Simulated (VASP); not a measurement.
# HgPd (P4/mmm) in VASP: further runs, part 2 of 2

VASP 6.6.1.

### 3 Single point, r2SCAN (15.91 Å³/atom)

This run uses another cell than the first one, of 15.91 Å³/atom.

Contents of POSCAR:

```
HgPd
1.0
    2.9483991129      0.0000000000      0.0000000000
    0.0000000000      2.9483991129      0.0000000000
    0.0000000000      0.0000000000      3.6600031383
Hg Pd
1 1
Direct
    0.0000000000      0.0000000000      0.0000000000
    0.5000000000      0.5000000000      0.5000000000
```

Contents of INCAR.step1:

```
ALGO     = Normal         # electronic algorithm
EDIFF    = 1E-4           # SCF threshold, eV
ENCUT    = 520            # plane-wave cutoff, eV
GGA      = PE             # functional
ISMEAR   = 0              # smearing method
LASPH    = True           # aspherical terms in the spheres
LCHARG   = False          # write CHGCAR
LREAL    = False          # projectors in reciprocal space
LWAVE    = True           # write WAVECAR
NBANDS   = 18             # bands
NELM     = 100            # most SCF steps
PREC     = Accurate       # precision mode
SIGMA    = 0.1            # smearing width, eV
```

Contents of INCAR.step2:

```
ALGO     = Normal         # electronic algorithm
EDIFF    = 1E-7           # SCF threshold, eV
ENCUT    = 520            # plane-wave cutoff, eV
ISIF     = 2              # what is computed and relaxed
ISMEAR   = 0              # smearing method
ISTART   = 1            
LASPH    = True           # aspherical terms in the spheres
LCHARG   = False          # write CHGCAR
LMIXTAU  = True         
LREAL    = False          # projectors in reciprocal space
LWAVE    = False          # write WAVECAR
METAGGA  = R2SCAN         # meta-GGA
NBANDS   = 18             # bands
NELM     = 100            # most SCF steps
PREC     = Accurate       # precision mode
SIGMA    = 0.1            # smearing width, eV
```

Contents of KPOINTS:

```
k-points
0
Gamma
  14 14 12
```

Potentials or basis: VASP PAW PBE potentials, release 64 (Hg, Pd).

Command:

```console
cat potpaw_PBE.64/Hg/POTCAR potpaw_PBE.64/Pd/POTCAR > POTCAR
cp INCAR.step1 INCAR
mpirun -np 1 vasp_std > vasp.out
cp INCAR.step2 INCAR
mpirun -np 1 vasp_std > vasp.out
```

OUTCAR:

```text
EDIFF = 1E-7
   ENCUT = 520
   ISIF = 2
   ISMEAR = 0
   ISTART = 1
   LASPH = True
   LREAL = False
   METAGGA = R2SCAN
   NELM = 100
   PREC = Accurate

 ion  position               nearest neighbor table
   1  0.000  0.000  0.000-   2 2.77   2 2.77   2 2.77   2 2.77   2 2.77   2 2.77   2 2.77   2 2.77

   2  0.500  0.500  0.500-   1 2.77   1 2.77   1 2.77   1 2.77   1 2.77   1 2.77   1 2.77   1 2.77

  LATTYP: Found a simple tetragonal cell.
 ALAT       =     2.9483991129
 C/A-ratio  =     1.2413526793

  Lattice vectors:

 A1 = (   2.9483991129,   0.0000000000,   0.0000000000)
 A2 = (   0.0000000000,   2.9483991129,   0.0000000000)
 A3 = (   0.0000000000,   0.0000000000,   3.6600031383)

Analysis of symmetry for initial positions (statically):
=====================================================================
 Subroutine PRICEL returns:
 Original cell was already a primitive cell.

 Routine SETGRP: Setting up the symmetry group for a
 simple tetragonal supercell.

 Subroutine GETGRP returns: Found 16 space group operations
 (whereof 16 operations were pure point group operations)
 out of a pool of 16 trial point group operations.

The static configuration has the point symmetry D_4h.

Analysis of symmetry for dynamics (positions and initial velocities):
=====================================================================
 Subroutine PRICEL returns:
 Original cell was already a primitive cell.

 Routine SETGRP: Setting up the symmetry group for a
 simple tetragonal supercell.

 Subroutine GETGRP returns: Found 16 space group operations
 (whereof 16 operations were pure point group operations)
 out of a pool of 16 trial point group operations.

The dynamic configuration has the point symmetry D_4h.

 Subroutine INISYM returns: Found 16 space group operations
 (whereof 16 operations are pure point group operations),
 and found     1 'primitive' translations
[... 105 lines left out ...]
   PSTRESS=    0.0 pullay stress
   NELECT =      22.0000    total number of electrons
   NUPDOWN=      -1.0000    fix difference up-down
   EMIN   =  10.00;   EMAX   =-10.00  energy-range for DOS
   EFERMI =   0.00;   METHOD = LEGACY
   ISMEAR =     0;   SIGMA  =   0.10  broadening in eV -4-tet -1-fermi 0-gaus
   EFERMI_NEDOS =   21; number of points for ismear=-14 and -15
   IALGO  =     38    algorithm
   IMIX   =      4    mixing-type and parameters
     AMIX     =   0.40;   BMIX     =  1.00
     AMIX_MAG =   1.60;   BMIX_MAG =  1.00
  volume/ion in A,a.u.               =      15.91       107.35
  Fermi-wavevector in a.u.,A,eV,Ry     =   1.447653  2.735667 28.513708  2.095698
  Thomas-Fermi vector in A             =   2.565583
   LORBIT       =      0    0 simple, 1 ext, 2 COOP (PROOUT), +10 PAW based schemes
   METAGGA = R2SCAN    functional components
   LHFCALC =     F    Hartree Fock is set to
   AEXX    =    0.0000 exact exchange contribution
   IVDW    =     0    specifies the selected vdW correction
   LEPSILON=     F    determine dielectric tensor
   LRPA    =     F    only Hartree local field effects (RPA)
 non-spin polarized calculation
 Gauss-broadening in eV      SIGMA  =   0.10
  energy-cutoff  :      520.00
  volume of cell :       31.82
 maximum number of plane-waves:       878
 NGX is ok and might be reduce to    24
   NGX = 11   NGY = 11   NGZ = 13

 number of electron      22.0000003 magnetization

 Free energy of the ion-electron system (eV)
  ---------------------------------------------------
  ext. energy  EPLUGINS =         0.00000000
  ---------------------------------------------------
  free energy    TOTEN  =       -72.52508906 eV

  energy without entropy =      -72.52303953  energy(sigma->0) =      -72.52406430

 E-fermi :   7.7884     XC(G=0): -13.8710

 val. band max:        7.7689229935   @ k =   0.4286   0.0714   0.4167
 cond. band min:       7.8525137803   @ k =   0.5000   0.0714   0.2500
 fundamental gap:      0.0835907868
 Fermi energy:         7.7884395132

 k-point     1 :       0.0000    0.0000    0.0000
  band No.  band energies     occupation
      1      -2.9125      2.00000
      2      -1.8028      2.00000
      3      -1.4234      2.00000
      4       0.0771      2.00000
      5       0.0771      2.00000
      6       0.6715      2.00000
[... 481 lines left out ...]
      5      -0.2612      2.00000
      6       1.5308      2.00000
[... 10 lines left out ...]
     17      22.0062      0.00000
     18      22.7027      0.00000

 [... further k-points ...]
[... 5 lines left out ...]
  --------------------------------------------------------------------------------------
  -------------------------------------------------------------------------------------
  Total        3.6175409      3.6175409      3.6755870      0.0000000      0.0000000      0.0000000
  in kB      182.1671361    182.1671361    185.0901435      0.0000000      0.0000000      0.0000000
  external PRESSURE =     183.1414719 kB  Pullay stress =       0.0000000 kB

 VOLUME and BASIS-vectors are now :
 -----------------------------------------------------------------------------
  energy-cutoff  :      520.00
  volume of cell :       31.82
      direct lattice vectors                 reciprocal lattice vectors
     2.948399113  0.000000000  0.000000000     0.339167108  0.000000000  0.000000000
     0.000000000  2.948399113  0.000000000     0.000000000  0.339167108  0.000000000
     0.000000000  0.000000000  3.660003138     0.000000000  0.000000000  0.273223809

 POSITION                                       TOTAL-FORCE (eV/Angst)
 -----------------------------------------------------------------------------------
      0.00000      0.00000      0.00000         0.000000      0.000000      0.000000
      1.47420      1.47420      1.83000         0.000000      0.000000      0.000000
 -----------------------------------------------------------------------------------
    total drift:                                0.000000      0.000000     -0.000000

  FREE ENERGIE OF THE ION-ELECTRON SYSTEM (eV)
  ---------------------------------------------------
  free  energy   TOTEN  =       -72.5250890628 eV

  energy  without entropy=      -72.5230395342  energy(sigma->0) =      -72.52406430
```

OUTCAR.step1:

```text
EDIFF = 1E-4
   ENCUT = 520
   GGA = PE
   ISMEAR = 0
   LASPH = True
[... 727 lines left out ...]
 -----------------------------------------------------------------------------------
      0.00000      0.00000      0.00000         0.000000      0.000000      0.000000
      1.47420      1.47420      1.83000         0.000000      0.000000      0.000000
 -----------------------------------------------------------------------------------
    total drift:                                0.000000      0.000000     -0.000000

  FREE ENERGIE OF THE ION-ELECTRON SYSTEM (eV)
  ---------------------------------------------------
  free  energy   TOTEN  =        -5.4492090681 eV

  energy  without entropy=       -5.4472705104  energy(sigma->0) =       -5.44823979
```

Wall time 4.3 min (1 thread of AMD EPYC 9R45 (Zen 5), shared host); peak memory 0.24 GiB.

What came out:

```yaml
Free_energy: -72.5251 eV
Pressure: 18.3 GPa
Band_gap_on_the_k_mesh: zero (bands 11 and 12 overlap by 4.41 eV)
```

Stress tensor (GPa, compression positive):
```
18.22  0.00  0.00
 0.00 18.22  0.00
 0.00  0.00 18.51
```

Levels at points of the mesh, in eV from the Fermi level:
```tsv
k point	band 8	band 9	band 10	band 11	band 12	band 13	band 14	band 15
(0.00, 0.00, 0.00)	-3.16	-1.74	-1.74	-1.60	2.57	9.03	9.03	9.24
(0.50, 0.00, 0.00)	-4.02	-3.81	-2.84	-2.27	0.29	10.66	10.93	11.93
(0.50, 0.50, 0.00)	-1.90	-1.90	-0.94	-0.11	-0.11	3.77	7.31	10.94
(0.00, 0.00, 0.50)	-4.41	-2.73	-2.73	-2.28	-1.80	14.05	14.05	15.48
(0.50, 0.00, 0.50)	-1.98	-1.76	-1.72	-1.60	-1.01	2.28	5.11	14.60
(0.50, 0.50, 0.50)	-4.67	-2.03	-0.93	2.01	5.87	5.87	7.03	7.03
```

Caveat: the cell stands under pressure; the PAW data sets were made with another functional, which shifts forces and pressure a little; spin-orbit coupling is left out, which moves the levels of the heavy elements.

### 4 Single point, r2SCAN (16.43 Å³/atom)

This run uses another cell than the first one, of 16.43 Å³/atom.

Contents of POSCAR:

```
HgPd
1.0
    2.9804494403      0.0000000000      0.0000000000
    0.0000000000      2.9804494403      0.0000000000
    0.0000000000      0.0000000000      3.6997888981
Hg Pd
1 1
Direct
    0.0000000000      0.0000000000      0.0000000000
    0.5000000000      0.5000000000      0.5000000000
```

Contents of INCAR.step1:

```
SYSTEM = HgPd
PREC     = Accurate       ! precision mode
ENCUT    = 520            ! plane-wave cutoff, eV
ISMEAR   = 0              ! smearing method
SIGMA    = 0.1            ! smearing width, eV
LREAL    = .False.        ! projectors in reciprocal space
LASPH    = .True.         ! aspherical terms in the spheres
NELM     = 80             ! most SCF steps
NBANDS   = 18             ! bands
GGA      = PE             ! functional
ALGO     = Normal         ! electronic algorithm
EDIFF    = 1E-4           ! SCF threshold, eV
LWAVE    = .True.         ! write WAVECAR
LCHARG   = .False.        ! write CHGCAR
```

Contents of INCAR.step2:

```
SYSTEM = HgPd
PREC     = Accurate       ! precision mode
ENCUT    = 520            ! plane-wave cutoff, eV
EDIFF    = 1E-7           ! SCF threshold, eV
ISMEAR   = 0              ! smearing method
SIGMA    = 0.1            ! smearing width, eV
LREAL    = .False.        ! projectors in reciprocal space
LASPH    = .True.         ! aspherical terms in the spheres
NELM     = 80             ! most SCF steps
ALGO     = Normal         ! electronic algorithm
ISIF     = 2              ! what is computed and relaxed
LWAVE    = .False.        ! write WAVECAR
LCHARG   = .False.        ! write CHGCAR
METAGGA  = R2SCAN         ! meta-GGA
LMIXTAU  = .True.       
NBANDS   = 18             ! bands
ISTART   = 1
```

Contents of KPOINTS:

```
Automatic mesh
0
Gamma
  14 14 12
  0 0 0
```

Command:

```console
cat potpaw_PBE.64/Hg/POTCAR potpaw_PBE.64/Pd/POTCAR > POTCAR
cp INCAR.step1 INCAR
mpirun -np 1 vasp_std > vasp.out
cp INCAR.step2 INCAR
mpirun -np 1 vasp_std > vasp.out
```

It took 4.2 min on 1 thread of AMD EPYC 9R45 (Zen 5), shared host; peak memory 0.25 GiB.

The run converged. Its results:

| Item | Value |
| --- | --- |
| Free energy | -72.6224 eV |
| Pressure | 11.5 GPa |
| Band gap on the k mesh | zero (bands 11 and 12 overlap by 4.30 eV) |

Stress tensor (GPa, compression positive):
```
11.38  0.00  0.00
 0.00 11.38  0.00
 0.00  0.00 11.65
```

Levels at points of the mesh, in eV from the Fermi level:
```
           k point  band 7  band 8  band 9  band 10  band 11  band 12  band 13  band 14  band 15  band 16
(0.00, 0.00, 0.00)   -3.75   -3.07   -1.70    -1.70    -1.56     2.58     8.88     8.90     8.90    16.10
(0.50, 0.00, 0.00)   -3.90   -3.83   -3.81    -2.72    -2.18     0.27    10.42    10.63    11.64    11.84
(0.50, 0.50, 0.00)   -1.97   -1.88   -1.88    -0.92    -0.02    -0.02     3.52     7.05    10.74    11.56
(0.00, 0.00, 0.50)   -5.84   -4.21   -2.62    -2.62    -2.18    -1.73    13.72    13.72    15.22    15.47
(0.50, 0.00, 0.50)   -3.38   -1.93   -1.69    -1.62    -1.56    -0.89     2.10     4.89    14.54    14.97
(0.50, 0.50, 0.50)   -4.46   -4.46   -1.96    -0.92     1.83     5.73     5.73     6.88     6.88     7.80
```

Caveat: the cell stands under pressure; the PAW data sets were made with another functional, which shifts forces and pressure a little; spin-orbit coupling is left out, which moves the levels of the heavy elements.

### 5 Overview

| cell | gap on the mesh (eV) | pressure (GPa) |
| --- | --- | --- |
| a = 2.916, b = 2.916, c = 3.619 Å, 2 atoms | none | 26.7 |
| a = 2.948, b = 2.948, c = 3.660 Å, 2 atoms | none | 18.3 |
| a = 2.980, b = 2.980, c = 3.700 Å, 2 atoms | none | 11.5 |

Alike in all rows: task single point; level r2SCAN; potentials or basis VASP PAW PBE potentials, release 64 (Hg, Pd); no spin polarisation; k mesh 14 × 14 × 12; cutoff (eV) 520; smearing gaussian 0.1 eV.

Caveats: the cell stands under pressure; the PAW data sets were made with another functional, which shifts forces and pressure a little; spin-orbit coupling is left out, which moves the levels of the heavy elements.

Absolute energies hang on the potentials; compare differences alone.

The gap in the log of VASP goes by the Fermi energy; the results here count the filled bands.